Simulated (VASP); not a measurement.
# LuBi (Fm-3m) in VASP: single point with PBEsol

Aim: the single point of LuBi with PBEsol.

Everything below comes from runs of VASP 6.6.1. Logs are shortened: lines on timing, memory, paths and dates and some standing lists are left out, and cuts for length are marked.

## Step 1: The cell of the first run

It takes space group Fm-3m (No. 225, cubic). Conventional cell: a = 6.204 Å, b = 6.204 Å, c = 6.204 Å, α = 90.00°, β = 90.00°, γ = 90.00°. Within 4.1 Å of Lu (site symmetry m-3m) lie 6 Bi at 3.10 Å. Bi (site symmetry m-3m) has 6 Lu at 3.10 Å within 4.1 Å.

## Step 2: Single point, PBEsol

INCAR

```
SYSTEM = LuBi
ALGO = Normal ; EDIFF = 1E-6
ENCUT = 600 ; GGA = PS
GGA_COMPAT = .FALSE. ; ISIF = 2
ISMEAR = -1 ; LASPH = .TRUE.
LCHARG = .TRUE. ; LELF = .TRUE.
LREAL = .FALSE. ; LVHAR = .TRUE.
LWAVE = .FALSE. ; NBANDS = 27
NELM = 120 ; PREC = Accurate
SIGMA = 0.05
```

KPOINTS

```
k-points
0
G
  6 6 6
  0 0 0
```

POSCAR

```
LuBi
1.0
    4.3868440000      0.0000000000      0.0000000000
    2.1934220000      3.7991183464      0.0000000000
    2.1934220000      1.2663727821      3.5818431271
Lu Bi
1 1
Direct
    0.5000000000      0.5000000000      0.5000000000
    0.0000000000      0.0000000000      0.0000000000
```

Potentials or basis: VASP PAW PBE potentials, release 64 (Lu, Bi_d).

Launch:

```sh
$ cat potpaw_PBE.64/Lu/POTCAR potpaw_PBE.64/Bi_d/POTCAR > POTCAR
$ mpirun -np 1 vasp_std > vasp.out
```

OUTCAR:

```text
SYSTEM = LuBi
   EDIFF = 1E-6
   ENCUT = 600
   GGA = PS
   ISIF = 2
   ISMEAR = -1
   LASPH = .TRUE.
   LREAL = .FALSE.
   NELM = 120
   PREC = Accurate

 ion  position               nearest neighbor table
   1  0.500  0.500  0.500-   2 3.10   2 3.10   2 3.10   2 3.10   2 3.10   2 3.10
   2  0.000  0.000  0.000-   1 3.10   1 3.10   1 3.10   1 3.10   1 3.10   1 3.10

  LATTYP: Found a face centered cubic cell.
 ALAT       =     6.2039342808

  Lattice vectors:

 A1 = (   4.3868440000,   0.0000000000,   0.0000000000)
 A2 = (   2.1934220000,   3.7991183464,   0.0000000000)
 A3 = (   2.1934220000,   1.2663727821,   3.5818431271)

Analysis of symmetry for initial positions (statically):
=====================================================================
 Subroutine PRICEL returns:
 Original cell was already a primitive cell.

 Routine SETGRP: Setting up the symmetry group for a
 face centered cubic supercell.

 Subroutine GETGRP returns: Found 48 space group operations
 (whereof 48 operations were pure point group operations)
 out of a pool of 48 trial point group operations.

The static configuration has the point symmetry O_h .

Analysis of symmetry for dynamics (positions and initial velocities):
=====================================================================
 Subroutine PRICEL returns:
 Original cell was already a primitive cell.

 Routine SETGRP: Setting up the symmetry group for a
 face centered cubic supercell.

 Subroutine GETGRP returns: Found 48 space group operations
 (whereof 48 operations were pure point group operations)
 out of a pool of 48 trial point group operations.

The dynamic configuration has the point symmetry O_h .

 Subroutine INISYM returns: Found 48 space group operations
 (whereof 48 operations are pure point group operations),
 and found     1 'primitive' translations

----------------------------------------------------------------------------------------

                                     Primitive cell

  volume of cell :      59.6955

  direct lattice vectors                    reciprocal lattice vectors
     4.386844000  0.000000000  0.000000000     0.227954311 -0.131609483 -0.093061958
     2.193422000  3.799118346  0.000000000     0.000000000  0.263218965 -0.093061958
     2.193422000  1.266372782  3.581843127     0.000000000  0.000000000  0.279185873

  length of vectors
     4.386844000  4.386844000  4.386844000     0.279185873  0.279185873  0.279185873

  position of ions in fractional coordinates (direct lattice)
     0.500000000  0.500000000  0.500000000
     0.000000000  0.000000000  0.000000000

  ion indices of the primitive-cell ions
   primitive index   ion index
                 1           1
                 2           2

----------------------------------------------------------------------------------------

 KPOINTS: k-points

Automatic generation of k-mesh.
 Grid dimensions read from file:
 generate k-points for:    6    6    6

 Generating k-lattice:

  Cartesian coordinates                     Fractional coordinates (reciprocal lattice)
     0.037992385 -0.021934914 -0.015510326     0.166666667  0.000000000  0.000000000
     0.000000000  0.043869828 -0.015510326     0.000000000  0.166666667 -0.000000000
     0.000000000  0.000000000  0.046530979     0.000000000  0.000000000  0.166666667

  Length of vectors
     0.046530979  0.046530979  0.046530979

  Shift w.r.t. Gamma in fractional coordinates (k-lattice)
     0.000000000  0.000000000  0.000000000

 Subroutine IBZKPT returns following result:
 ===========================================

 Found     16 irreducible k-points:

 Following reciprocal coordinates:
            Coordinates               Weight
  0.000000  0.000000  0.000000      1.000000
  0.166667 -0.000000 -0.000000      8.000000
  0.333333 -0.000000  0.000000      8.000000
  0.500000 -0.000000 -0.000000      4.000000
  0.166667  0.166667 -0.000000      6.000000
  0.333333  0.166667  0.000000     24.000000
[... 8 lines left out ...]
 -0.333333  0.333333  0.166667     24.000000
 -0.333333  0.500000  0.166667     12.000000
   k-points           NKPTS =     16   k-points in BZ     NKDIM =     16   number of bands    NBANDS=     27
   number of dos      NEDOS =    301   number of ions     NIONS =      2
   total plane-waves  NPLWV =  46656
   dimension x,y,z NGX =    36 NGY =   36 NGZ =   36
   dimension x,y,z NGXF=    72 NGYF=   72 NGZF=   72
   ions per type =               1   1
   NGX,Y,Z   is equivalent  to a cutoff of  13.64, 13.64, 13.64 a.u.
   NGXF,Y,Z  is equivalent  to a cutoff of  27.29, 27.29, 27.29 a.u.
 SYSTEM =  LuBi
   PREC   = accura    normal or accurate (medium, high low for compatibility)
   ISTART =      0    job   : 0-new  1-cont  2-samecut
   ICHARG =      2    charge: 1-file 2-atom 10-const
   ISPIN  =      1    spin polarized calculation?
   LNONCOLLINEAR =      F non collinear calculations
   LSORBIT =      F    spin-orbit coupling
   LASPH  =      T    aspherical Exc in radial PAW
   ENCUT  =  600.0 eV  44.10 Ry    6.64 a.u.   8.76  8.76  8.76*2*pi/ulx,y,z
   NELM   =    120;   NELMIN=  2; NELMDL= -5     # of ELM steps
   EDIFF  = 0.1E-05   stopping-criterion for ELM
   LREAL  =      F    real-space projection
   EDIFFG = 0.1E-04   stopping-criterion for IOM
   NSW    =      0    number of steps for IOM
   IBRION =     -1    ionic relax: 0-MD 1-quasi-New 2-CG
   NFREE  =      0    steps in history (QN), initial steepest desc. (CG)
   ISIF   =      2    stress and relaxation
   ISYM   =      2    0-nonsym 1-usesym 2-fastsym
   POTIM  = 0.5000    time-step for ionic-motion
   TEBEG  =    0.0;   TEEND  =   0.0 temperature during run
   PSTRESS=    0.0 pullay stress
   NELECT =      40.0000    total number of electrons
   NUPDOWN=      -1.0000    fix difference up-down
   EMIN   =  10.00;   EMAX   =-10.00  energy-range for DOS
   EFERMI =   0.00;   METHOD = LEGACY
   ISMEAR =    -1;   SIGMA  =   0.05  broadening in eV -4-tet -1-fermi 0-gaus
   EFERMI_NEDOS =   21; number of points for ismear=-14 and -15
   IALGO  =     38    algorithm
   IMIX   =      4    mixing-type and parameters
     AMIX     =   0.40;   BMIX     =  1.00
     AMIX_MAG =   1.60;   BMIX_MAG =  1.00
  volume/ion in A,a.u.               =      29.85       201.42
  Fermi-wavevector in a.u.,A,eV,Ry     =   1.432565  2.707155 27.922450  2.052242
  Thomas-Fermi vector in A             =   2.552179
   LORBIT       =      0    0 simple, 1 ext, 2 COOP (PROOUT), +10 PAW based schemes
   GGA     = PS    functional components
   LHFCALC =     F    Hartree Fock is set to
   AEXX    =    0.0000 exact exchange contribution
   IVDW    =     0    specifies the selected vdW correction
   LEPSILON=     F    determine dielectric tensor
   LRPA    =     F    only Hartree local field effects (RPA)
 non-spin polarized calculation
  energy-cutoff  :      600.00
  volume of cell :       59.70
 maximum number of plane-waves:      2012
   NGX = 17   NGY = 17   NGZ = 17

 number of electron      40.0000003 magnetization

 Free energy of the ion-electron system (eV)
  ---------------------------------------------------
  ext. energy  EPLUGINS =         0.00000000
  ---------------------------------------------------
  free energy    TOTEN  =       -10.75428765 eV

  energy without entropy =      -10.74991029  energy(sigma->0) =      -10.75209897

 E-fermi :   4.8426     XC(G=0): -10.5174

 val. band max:        4.7495196082   @ k =   0.1667   0.1667  -0.0000
 cond. band min:       4.8848995977   @ k =   0.3333   0.3333  -0.0000
 fundamental gap:      0.1353799895
 Fermi energy:         4.8425869579

 k-point     1 :       0.0000    0.0000    0.0000
  band No.  band energies     occupation
      1     -51.8924      2.00000
      2     -22.5326      2.00000
      3     -22.5326      2.00000
      4     -22.5326      2.00000
      5     -17.0444      2.00000
      6     -17.0444      2.00000
[... 19 lines left out ...]
     26       6.9633      0.00000
     27      11.2175      0.00000

 k-point     2 :       0.1667   -0.0000   -0.0000
  band No.  band energies     occupation
      1     -51.8922      2.00000
      2     -22.5453      2.00000
      3     -22.5372      2.00000
      4     -22.5372      2.00000
      5     -17.0355      2.00000
      6     -17.0355      2.00000
[... 19 lines left out ...]
     26       9.4241      0.00000
     27      11.9499      0.00000

 k-point     3 :       0.3333   -0.0000    0.0000
  band No.  band energies     occupation
      1     -51.8918      2.00000
      2     -22.5706      2.00000
      3     -22.5465      2.00000
      4     -22.5465      2.00000
      5     -17.0178      2.00000
      6     -17.0178      2.00000
[... 19 lines left out ...]
     26      10.5469      0.00000
     27      12.6378      0.00000

 k-point     4 :       0.5000   -0.0000   -0.0000
  band No.  band energies     occupation
      1     -51.8916      2.00000
      2     -22.5831      2.00000
      3     -22.5511      2.00000
      4     -22.5511      2.00000
      5     -17.0090      2.00000
      6     -17.0090      2.00000
[... 19 lines left out ...]
     26      10.9346      0.00000
     27      12.4442      0.00000
[... 276 lines left out ...]
      4     -22.5505      2.00000
      5     -17.0328      2.00000
      6     -17.0169      2.00000
[... 19 lines left out ...]
     26      10.4405      0.00000
     27      12.7799      0.00000

 k-point    15 :      -0.3333    0.3333    0.1667
  band No.  band energies     occupation
      1     -51.8914      2.00000
      2     -22.5696      2.00000
      3     -22.5582      2.00000
      4     -22.5541      2.00000
      5     -17.0347      2.00000
      6     -17.0140      2.00000
[... 19 lines left out ...]
     26      10.9126      0.00000
     27      12.9182      0.00000

 k-point    16 :      -0.3333    0.5000    0.1667
  band No.  band energies     occupation
      1     -51.8914      2.00000
      2     -22.5662      2.00000
      3     -22.5569      2.00000
      4     -22.5548      2.00000
      5     -17.0435      2.00000
      6     -17.0209      2.00000
[... 19 lines left out ...]
     26      10.3078      0.00000
     27      14.1111      0.00000

------------------------ aborting loop because EDIFF is reached ----------------------------------------

  FORCE on cell =-STRESS in cart. coord.  units (eV):
  Direction    XX          YY          ZZ          XY          YZ          ZX
  --------------------------------------------------------------------------------------
  -------------------------------------------------------------------------------------
  Total       -0.6605866     -0.6605866     -0.6605866      0.0000000      0.0000000     -0.0000000
  in kB      -17.7295941    -17.7295941    -17.7295941      0.0000000      0.0000000     -0.0000000
  external PRESSURE =     -17.7295941 kB  Pullay stress =       0.0000000 kB

 VOLUME and BASIS-vectors are now :
 -----------------------------------------------------------------------------
  energy-cutoff  :      600.00
  volume of cell :       59.70
      direct lattice vectors                 reciprocal lattice vectors
     4.386844000  0.000000000  0.000000000     0.227954311 -0.131609483 -0.093061958
     2.193422000  3.799118346  0.000000000     0.000000000  0.263218965 -0.093061958
     2.193422000  1.266372782  3.581843127     0.000000000  0.000000000  0.279185873

 POSITION                                       TOTAL-FORCE (eV/Angst)
 -----------------------------------------------------------------------------------
      4.38684      2.53275      1.79092         0.000000      0.000000      0.000000
      0.00000      0.00000      0.00000        -0.000000      0.000000      0.000000
 -----------------------------------------------------------------------------------
    total drift:                                0.000000      0.000000      0.000000

  FREE ENERGIE OF THE ION-ELECTRON SYSTEM (eV)
  ---------------------------------------------------
  free  energy   TOTEN  =       -10.7542876476 eV

  energy  without entropy=      -10.7499102870  energy(sigma->0) =      -10.75209897
```

Wall time 70 s (1 thread of Intel Xeon 8481C, shared host); peak memory 0.22 GiB.

Results:

| Property | Result |
| --- | --- |
| Free energy | -10.7543 eV |
| Pressure | -1.8 GPa |
| Band gap on the k mesh | zero (bands 20 and 21 overlap by 1.31 eV) |

Caveat: the PAW data sets were made with another functional, which shifts forces and pressure a little; spin-orbit coupling is left out, which moves the levels of the heavy elements.

The gap in the log of VASP goes by the Fermi energy; the results here count the filled bands.